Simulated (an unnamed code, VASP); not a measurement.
# Zn10In18Sn11O59 (amorphous 30In2O3-33ZnO-37SnO2 (mol %)) in two plane-wave programs

Wanted: the spread between two codes on one cell, functional and k mesh. The cell is taken from a series of runs on this material, whose earlier steps may have relaxed, scaled, displaced or heated it; both programs get it as it stands.

Main program and level: unnamed code; plane waves, with VASP 6.6.1 beside it; PBE.

### Step 1. The starting structure

The cell holds 98 atoms: 18 In, 10 Zn, 11 Sn and 59 O. Cell: a = 10.945 Å, b = 10.945 Å, c = 10.945 Å, α = 90.0°, β = 90.0°, γ = 90.0°. As first built, before any earlier steps moved the atoms or strained the cell (in the runner's words): 98 atoms (18 Sc, 10 Zn, 11 Sn, 59 O) placed at random at 4.81 g/cm^3, melted at 5000 K for 10 ps at fixed volume with the Morse and Coulomb pair potential with partial charges (Pedone, Malavasi, Menziani, Cormack and Segre, J. Phys. Chem. B 110, 11780 (2006)). Quenched from 5000 K to 300 K at 100 K/ps and fixed volume, held 10 ps at zero pressure, then minimised at fixed cell. Then Sc was replaced by In and the cell scaled by 1.022 (the potential has no terms for the new elements, so the cell is a start for a DFT relaxation).

### Step 2. The unnamed code: single point, PBE

The unnamed code runs on its default PAW (the set named soft_2) files.

A single point takes one fixed geometry, so differences don't come from the geometry; what else differs is listed under the comparison.

Contents of input.yaml:

```yaml
crystal:
  lattice:
    - [10.94523, 0.0, 0.0]
    - [0.0, 10.94523, 0.0]
    - [0.0, 0.0, 10.94523]
  atoms:
    - { symbol: In, position: [0.08328, 0.30154, 0.30849] }
    - { symbol: In, position: [0.08305, 0.67658, 0.66234] }
    - { symbol: In, position: [0.78845, 0.76862, 0.8299] }
    - { symbol: In, position: [0.51419, 0.61711, 0.63926] }
    - { symbol: In, position: [0.27403, 0.11631, 0.51087] }
    - { symbol: In, position: [0.77842, 0.4833, 0.83132] }
    - { symbol: In, position: [0.29618, 0.47783, 0.82567] }
    - { symbol: In, position: [0.59145, 0.62857, 0.32148] }
    - { symbol: In, position: [0.52052, 0.18932, 0.35319] }
    - { symbol: In, position: [0.82383, 0.11431, 0.45523] }
    - { symbol: In, position: [0.54182, 0.98762, 0.93011] }
    - { symbol: In, position: [0.02583, 0.97466, 0.66942] }
    - { symbol: In, position: [0.77431, 0.20713, 0.72004] }
    - { symbol: In, position: [0.03064, 0.24901, 0.94761] }
    - { symbol: In, position: [0.306, 0.13284, 0.1225] }
    - { symbol: In, position: [0.32905, 0.76984, 0.44005] }
    - { symbol: In, position: [0.49353, 0.66873, 0.00731] }
    - { symbol: In, position: [0.29077, 0.10492, 0.81145] }
    - { symbol: Zn, position: [0.80736, 0.73627, 0.09343] }
    - { symbol: Zn, position: [0.32538, 0.80997, 0.77123] }
    - { symbol: Zn, position: [0.24971, 0.78611, 0.13198] }
    - { symbol: Zn, position: [0.03116, 0.63341, 0.31594] }
    - { symbol: Zn, position: [0.505, 0.30075, 0.60803] }
    - { symbol: Zn, position: [0.81278, 0.85675, 0.37428] }
    - { symbol: Zn, position: [0.82767, 0.07824, 0.19049] }
    - { symbol: Zn, position: [0.81199, 0.03623, 0.92657] }
    - { symbol: Zn, position: [0.87761, 0.4752, 0.14438] }
    - { symbol: Zn, position: [0.6054, 0.38319, 0.13601] }
    - { symbol: Sn, position: [0.04383, 0.94841, 0.05059] }
    - { symbol: Sn, position: [0.03213, 0.36571, 0.65744] }
[... 62 atom lines left out ...]
    - { symbol: O, position: [0.67047, 0.98829, 0.07915] }
    - { symbol: O, position: [0.73324, 0.05336, 0.60715] }
    - { symbol: O, position: [0.96884, 0.97805, 0.47137] }
    - { symbol: O, position: [0.88525, 0.87505, 0.97688] }
    - { symbol: O, position: [0.68924, 0.80606, 0.51707] }
    - { symbol: O, position: [0.68199, 0.68531, 0.97412] }
kpoints:
  mp_grid: { grid: [1, 1, 1] }
hamiltonian:
  xc: pbe
scf:
  occupations: { method: gaussian, width: 0.025 }
output:
  forces: true
  stress: true
  populations: true
  dos:
    method: { smearing: { sigma: 0.08 } }
    de: 0.1
    projected: { site_lists: { In: [In], O: [O], Sn: [Sn], Zn: [Zn] } }
  eigenvalues: true
  write_density: true
  write_potential: true
  volumetric_format: npy
  elf: true
```

The run is started by

```
$ dft run input.yaml --threads 4 --pin off --max-ram 8192MiB --backend cpu --events-out ev --progress --plain --runs-dir out
```

Numbers of over 12 decimals in the logs are rounded to 6 here.

Log:

```text
Engine: dft, x86_64-unknown-linux-gnu
Pseudopotentials: kind: paw
Pseudopotential: In, paw, valence charge 13, recommended cutoff 420 eV (normal), In.paw
Pseudopotential: Zn, paw, valence charge 12, recommended cutoff 420 eV (normal), Zn.paw
Pseudopotential: Sn, paw, valence charge 14, recommended cutoff 420 eV (normal), Sn.paw
Pseudopotential: O, paw, valence charge 6, recommended cutoff 420 eV (normal), O.paw
Functional definition: PBE
  parameter kappa = 0.804
  parameter beta = 0.066725
  exchange = pbe_x(kappa = kappa, mu = beta*pi^2/3)
  correlation = pbe_c(beta = beta)
Crystal: 98 atoms, lattice volume = 1311.217 Å³
Basis set: ecut = 420 eV, 25677 PW (Γ), exchange–correlation on 150×150×150 points (8 copies of the dense FFT grid, shifted against one another)
Bands: 529, of which v1, the nominal top of the filled ones, is band 431 counted from 1 (430 counted from 0)
Symmetry: 1 space group operations
Space group: P1 (ITA 1), of the structure as read, at distance tolerance 1.1e-4 Å
k-points: 1
Non-local potential: In, projectors of the file, l = 0: 2, l = 1: 2, l = 2: 2, l = 3: 2
Non-local potential: Zn, projectors of the file, l = 0: 2, l = 1: 2, l = 2: 3, l = 3: 1
Non-local potential: Sn, projectors of the file, l = 0: 2, l = 1: 2, l = 2: 2, l = 3: 2
Non-local potential: O, projectors of the file, l = 0: 2, l = 1: 2, l = 2: 1
PAW form: soft (Blöchl's): semilocal exchange-correlation on the pseudo side does not see the compensation charge
PAW one-centre angular grid: In, 590 points (default); XC on 64 Gauss nodes
PAW one-centre angular grid: Zn, 590 points (default); XC on 64 Gauss nodes
PAW one-centre angular grid: Sn, 590 points (default); XC on 64 Gauss nodes
PAW one-centre angular grid: O, 110 points (default); XC on 64 Gauss nodes
Initial density: superposition of atomic densities (neutral atoms: chi_scale 0, normalization atom), corrected by the library's trained network
Initial wavefunctions: pseudopotential atomic-orbital guess
Functional: x = pbe(κ = 0.804, μ = 0.219515), c = pbe(β = 0.066725)
SCF iter   1: F=—  HF=-233685.000014 eV  |F-HF|=—  |Δ(HF+E_count)|=         —  Δρ=2.77e-3  dr2=1.13e-1  ethr=1.77e-3  ⟨swp⟩=6.0  Hψ=2183  notcnv=0  defer=17
preconditioner: auto → Resta (q_TF=auto, 2.544 Å⁻¹)  ε∞=4.6  [insulator: Δε(μ)=0.407 eV  Ē_g=15.832 eV  σ=0.025 eV  W_gap=1.00  n_scr=364 (ndim 8)  ℏωp=30.1 eV  f_vac=0.054  D(μ)=0.00/eV (n_scr^D=0)  ε∞_Penn≈4.6]
SCF iter   2: F=—  HF=-233685.000217 eV  |F-HF|=—  |Δ(HF+E_count)|=   2.04e-4  Δρ=1.55e-3  dr2=2.23e-2  ethr=1.31e-5  ⟨swp⟩=2.0  Hψ=992  notcnv=0  defer=91
SCF iter   3: F=—  HF=-233685.000087 eV  |F-HF|=—  |Δ(HF+E_count)|=   1.30e-4  Δρ=6.82e-4  dr2=7.99e-3  ethr=2.59e-6  ⟨swp⟩=2.0  Hψ=774  notcnv=0  defer=91
SCF iter   4: F=—  HF=-233685.000321 eV  |F-HF|=—  |Δ(HF+E_count)|=   2.34e-4  Δρ=2.20e-4  dr2=6.62e-4  ethr=9.27e-7  ⟨swp⟩=2.0  Hψ=665  notcnv=0  defer=91
SCF iter   5: F=—  HF=-233685.000357 eV  |F-HF|=—  |Δ(HF+E_count)|=   3.57e-5  Δρ=1.28e-4  dr2=2.19e-4  ethr=7.68e-8  ⟨swp⟩=2.0  Hψ=777  notcnv=0  defer=91
SCF iter   6: F=—  HF=-233685.000416 eV  |F-HF|=—  |Δ(HF+E_count)|=   5.93e-5  Δρ=4.55e-5  dr2=2.71e-5  ethr=2.54e-8  ⟨swp⟩=2.0  Hψ=801  notcnv=0  defer=91
SCF iter   7: F=—  HF=-233684.998261 eV  |F-HF|=—  |Δ(HF+E_count)|=   2.16e-3  Δρ=2.37e-5  dr2=7.37e-6  ethr=3.15e-9  ⟨swp⟩=2.0  Hψ=813  notcnv=0  defer=91
SCF iter   8: F=—  HF=-233684.998264 eV  |F-HF|=—  |Δ(HF+E_count)|=   3.08e-6  Δρ=8.23e-6  dr2=1.04e-6  ethr=8.55e-10  ⟨swp⟩=2.0  Hψ=813  notcnv=0  defer=91
SCF iter   9: F=—  HF=-233684.998265 eV  |F-HF|=—  |Δ(HF+E_count)|=   8.77e-7  Δρ=5.26e-6  dr2=3.65e-7  ethr=1.21e-10  ⟨swp⟩=2.0  Hψ=814  notcnv=0  defer=91
SCF iter  10: F=-233684.998265 eV  HF=-233684.998265 eV  |F-HF|=9.40e-9  |Δ(HF+E_count)|=   1.06e-7  Δρ=1.94e-6  dr2=5.26e-8  ethr=1.16e-11  ⟨swp⟩=13.0  Hψ=4221  notcnv=0
SCF 1 converged in 10 iterations: F = -233684.998265 eV  dr2 = 5.26e-8
  greatest PAW one-centre occupation: 0.996 electrons in one spin orbital (limit 2), on the Sn atom at site 33 (counted from 0), in its partial waves of l = 2
SCF converged after 10 iterations
Free energy (F): -233684.998265 eV
Harris-Foulkes:  -233684.998265 eV  (|F-HF|=9.40e-9)
Internal energy: -233684.998265 eV  (E = F + TS)
E sigma→0 (E₀):  -233684.998265 eV
Fermi energy:    8.063235 eV
--- Per-component energies (eV) ---
  E_band       = -1131.063340
  E_kinetic    = 18070.333339
  E_local      = -67311.528619  (includes V_loc(G=0)·N_el)
  E_nonlocal   = 15384.623010
  E_hartree    = 28691.591194
  E_xc         = -13717.272756
  E_vxc        = -8816.889132  (∫ρ·V_xc dr)
  E_paw        = -148147.412779  (= ΣΔE_a)
  E_vpaw       = -15840.909646  (= ΣTr[D̂ρ^β])
  E_aug_tail   = 0.139148  (compensation charges beyond the density's cutoff)
  E_ewald      = -66655.470801
  E_smearing   = -0.000000  (= −TS)
[...]
atom  77  O      0.31130751    -0.63795560    -0.38682126
  atom  78  O     -0.60972663     0.10039013    -0.01293723
  atom  79  O      0.17071532    -0.04732942    -0.64353528
  atom  80  O     -0.01622018    -0.05618135     0.32332692
  atom  81  O     -0.12912986     0.08181776    -0.16366910
  atom  82  O      0.25338123    -0.06695183    -0.02662463
  atom  83  O      0.12197072     0.42231303     0.83933110
  atom  84  O      0.06287279    -0.19687159     0.46310589
  atom  85  O      0.11623054    -0.10433179    -0.08658242
  atom  86  O     -0.35516248     0.43436803     0.61706435
  atom  87  O      0.17003263     0.96602944    -0.60069739
  atom  88  O     -0.21149876     0.36108846    -0.25248169
  atom  89  O      0.48415146     0.29750091    -0.11917690
  atom  90  O      0.38344952    -0.24708200    -0.16224867
  atom  91  O      0.56575004     0.59096121     0.03914390
  atom  92  O     -0.07302408    -0.81927587    -0.18408228
  atom  93  O     -0.75058524    -0.16171936    -0.19788747
  atom  94  O     -0.44347875    -0.03732751     0.16493430
  atom  95  O     -0.50782455     0.41710175     0.74936383
  atom  96  O     -0.30591986    -0.17537129    -0.45431284
  atom  97  O      0.11845277    -0.25795789    -0.07531168
  atom  98  O     -0.28045622     0.02152411    -0.14767677
  max |Σ_I F_I| component: 5.53e-5 eV/Å
--- Stress (GPa, compression-positive) ---
       -3.893716      -0.731598       0.052743
       -0.731598      -0.515263       0.258751
        0.052743       0.258751       2.275023
  P = ⅓ Tr σ = -0.7113 GPa (-7.113 kbar)
--- Band table (eV) ---
  k-point 0: bands = [... 427 lower, 7.6662, 7.7143, 7.7297, 7.8963, 8.2302, 10.5937, 10.7101, 10.7362, ... 94 higher]
--- Löwdin populations: 98 sites ---
  site symbol       q [e]
     0     In     11.8884
     1     In     11.8847
     2     In     11.9348
     3     In     11.8746
     4     In     11.8493
     5     In     11.8507
     6     In     11.8678
     7     In     11.8715
     8     In     11.9131
     9     In     11.9783
    10     In     11.9173
    11     In     11.8496
    12     In     11.9240
    13     In     11.8602
    14     In     11.8487
    15     In     11.8555
    16     In     11.9277
    17     In     11.8409
    18     Zn     10.5191
    19     Zn     10.4868
    20     Zn     10.5215
    21     Zn     10.5266
    22     Zn     10.5076
    23     Zn     10.5204
[...]
90      O      6.8701
    91      O      6.7459
    92      O      6.8821
    93      O      6.7489
    94      O      6.7863
    95      O      6.9225
    96      O      6.8786
    97      O      6.8666
  spilling = 0.004827 (of n_electrons = 862.000000)
```

The job ended after 48 s (4 threads of Intel Xeon Platinum 8259CL at 2.50GHz (Skylake/Cascade Lake), shared host; peak memory 2.2 GiB).

The column dr2 measures how far the density is from self-consistency, as an energy; F and HF (Harris–Foulkes) agree once it is small.

### Step 3. VASP: single point, PBE

The same cell, functional, mesh and smearing now go to VASP, with its own data sets.

Lines of VASP's logs that name or quote its potential files are left out.

Contents of INCAR:

```
SYSTEM = Zn10In18Sn11O59
PREC = Accurate
ENCUT = 600
EDIFF = 1E-06
NELM = 120
ISMEAR = 0
SIGMA = 0.025
LREAL = Auto
ALGO = Normal
GGA = PE
NBANDS = 504
LORBIT = 11
LWAVE = .FALSE.
LCHARG = .FALSE.
ISIF = 2
LASPH = .TRUE.
GGA_COMPAT = .FALSE.
EFERMI = MIDGAP
NCORE = 2
```

Contents of POSCAR:

```
Zn10In18Sn11O59
1.0
   10.9452300000      0.0000000000      0.0000000000
    0.0000000000     10.9452300000      0.0000000000
    0.0000000000      0.0000000000     10.9452300000
In Zn Sn O
18 10 11 59
Direct
    0.0832800000      0.3015400000      0.3084900000
    0.0830500000      0.6765800000      0.6623400000
    0.7884500000      0.7686200000      0.8299000000
    0.5141900000      0.6171100000      0.6392600000
    0.2740300000      0.1163100000      0.5108700000
    0.7784200000      0.4833000000      0.8313200000
    0.2961800000      0.4778300000      0.8256700000
    0.5914500000      0.6285700000      0.3214800000
    0.5205200000      0.1893200000      0.3531900000
    0.8238300000      0.1143100000      0.4552300000
    0.5418200000      0.9876200000      0.9301100000
    0.0258300000      0.9746600000      0.6694200000
    0.7743100000      0.2071300000      0.7200400000
    0.0306400000      0.2490100000      0.9476100000
    0.3060000000      0.1328400000      0.1225000000
    0.3290500000      0.7698400000      0.4400500000
    0.4935300000      0.6687300000      0.0073100000
    0.2907700000      0.1049200000      0.8114500000
    0.8073600000      0.7362700000      0.0934300000
    0.3253800000      0.8099700000      0.7712300000
    0.2497100000      0.7861100000      0.1319800000
    0.0311600000      0.6334100000      0.3159400000
    0.5050000000      0.3007500000      0.6080300000
    0.8127800000      0.8567500000      0.3742800000
    0.8276700000      0.0782400000      0.1904900000
    0.8119900000      0.0362300000      0.9265700000
    0.8776100000      0.4752000000      0.1443800000
    0.6054000000      0.3831900000      0.1360100000
    0.0438300000      0.9484100000      0.0505900000
    0.0321300000      0.3657100000      0.6574400000
[... 62 atom lines left out ...]
    0.6704700000      0.9882900000      0.0791500000
    0.7332400000      0.0533600000      0.6071500000
    0.9688400000      0.9780500000      0.4713700000
    0.8852500000      0.8750500000      0.9768800000
    0.6892400000      0.8060600000      0.5170700000
    0.6819900000      0.6853100000      0.9741200000
```

Contents of KPOINTS:

```
Automatic mesh
0
Gamma
1 1 1
0 0 0
```

The projector-augmented-wave data sets are In_d, Zn, Sn_d and O (PBE family, release 64).

The run is started by

```
$ mpirun -np 8 vasp_gam
```

Log:

```text
[banner, memory and clock lines left out]
running    8 mpi-ranks, on    1 nodes
[...]
LDA part: xc-table for (Slater+PW92), standard interpolation
 POSCAR, INCAR and KPOINTS ok, starting setup
[...]
entering main loop
       N       E                     dE             d eps       ncg     rms          rms(c)
DAV:   1     0.231838000633E+05    0.23184E+05   -0.38675E+05  1008   0.314E+03
DAV:   2     0.613568510168E+04   -0.17048E+05   -0.16339E+05  1008   0.988E+02
DAV:   3     0.576824206438E+03   -0.55589E+04   -0.52699E+04  1008   0.413E+02
DAV:   4    -0.535490801366E+03   -0.11123E+04   -0.10690E+04  1176   0.185E+02
[...]
DAV:  19    -0.527900942183E+03   -0.28523E-06   -0.42112E-05  1336   0.275E-02    0.135E-02
DAV:  20    -0.527900943127E+03   -0.94401E-06   -0.17761E-05  1112   0.115E-02    0.106E-02
DAV:  21    -0.527900943352E+03   -0.22528E-06   -0.31237E-06   808   0.562E-03
   1 F= -.52790094E+03 E0= -.52790094E+03  d E =-.146231E-17
```

Hardware: 8 MPI ranks of AMD EPYC 7R43 (Zen 3), shared host.

Parts of OUTCAR (step 3):

```text
  FREE ENERGIE OF THE ION-ELECTRON SYSTEM (eV)
  ---------------------------------------------------
  free  energy   TOTEN  =      -527.9009433522 eV

  energy  without entropy=     -527.9009433522  energy(sigma->0) =     -527.90094335

[... 1 further part left out ...]
```

The run ends at a pressure of -0.34 GPa, with forces up to 2.3 eV/Å.

### Step 4. Side by side

Known differences besides the potentials themselves: the cutoff is 420 eV in the unnamed code and 600 eV in VASP (PREC = Accurate, projectors in real space). Total energies have different zeros and are not compared.

The two programs side by side:

| quantity | unnamed code | VASP | difference |
| --- | --- | --- | --- |
| pressure (GPa) | -0.71 | -0.34 | -0.37 |
| gap on the k mesh (eV) | 0.334 | 0.306 | +0.028 |

Forces on 9 of the 98 atoms, those with the largest forces and the largest differences (eV/Å; atoms numbered as in POSCAR):

| atom | unnamed code x, y, z | VASP x, y, z |
| --- | --- | --- |
| In9 | -1.725, -1.044, -0.689 | -1.739, -1.075, -0.680 |
| Zn21 | 0.886, -0.228, 0.218 | 0.982, -0.232, 0.217 |
| Sn34 | -0.929, -0.084, 1.445 | -0.929, -0.087, 1.463 |
| O44 | -1.108, -0.374, 0.498 | -1.191, -0.427, 0.525 |
| O53 | 1.023, 0.498, 0.526 | 1.098, 0.553, 0.530 |
| O57 | -0.275, -0.768, 1.066 | -0.278, -0.774, 1.075 |
| O58 | 1.312, 0.140, -1.808 | 1.371, 0.129, -1.806 |
| O59 | 1.372, 0.992, 0.695 | 1.382, 0.993, 0.728 |
| O62 | 0.379, -0.831, -1.070 | 0.402, -0.847, -1.075 |

The forces differ by 24 meV/Å r.m.s., which is 4.8 % of the r.m.s. force of 0.496 eV/Å (both taken over all components). A gap on the mesh is an upper bound, since the band edges may lie between its points.

### Step 5. Outcome

- r.m.s. force difference (single point, PBE): 4.8 % of the r.m.s. force

The r.m.s. force difference is 4.8 % of the r.m.s. force (single point, PBE), beyond the 3 % picked in this series as the mark of a large difference. What causes the difference of the single point, PBE pair stays open here. How closely two codes agree says nothing of how well the functional describes the real material.

[Lines on the potential files, build, host, timing and source positions are cut from VASP's logs without a mark.]

[Logs are printed without paths, hosts, clocks, repeated set-up lines and the standing remarks that a program may print on its own settings, such as how far it seeks lower states.]

[Hosts, paths, dates, database ids (printed as entryN), source tags and the programs' standing remarks are cut or masked in the printed files.]

[VASP runs that did not converge can be left out without a line of their own.]
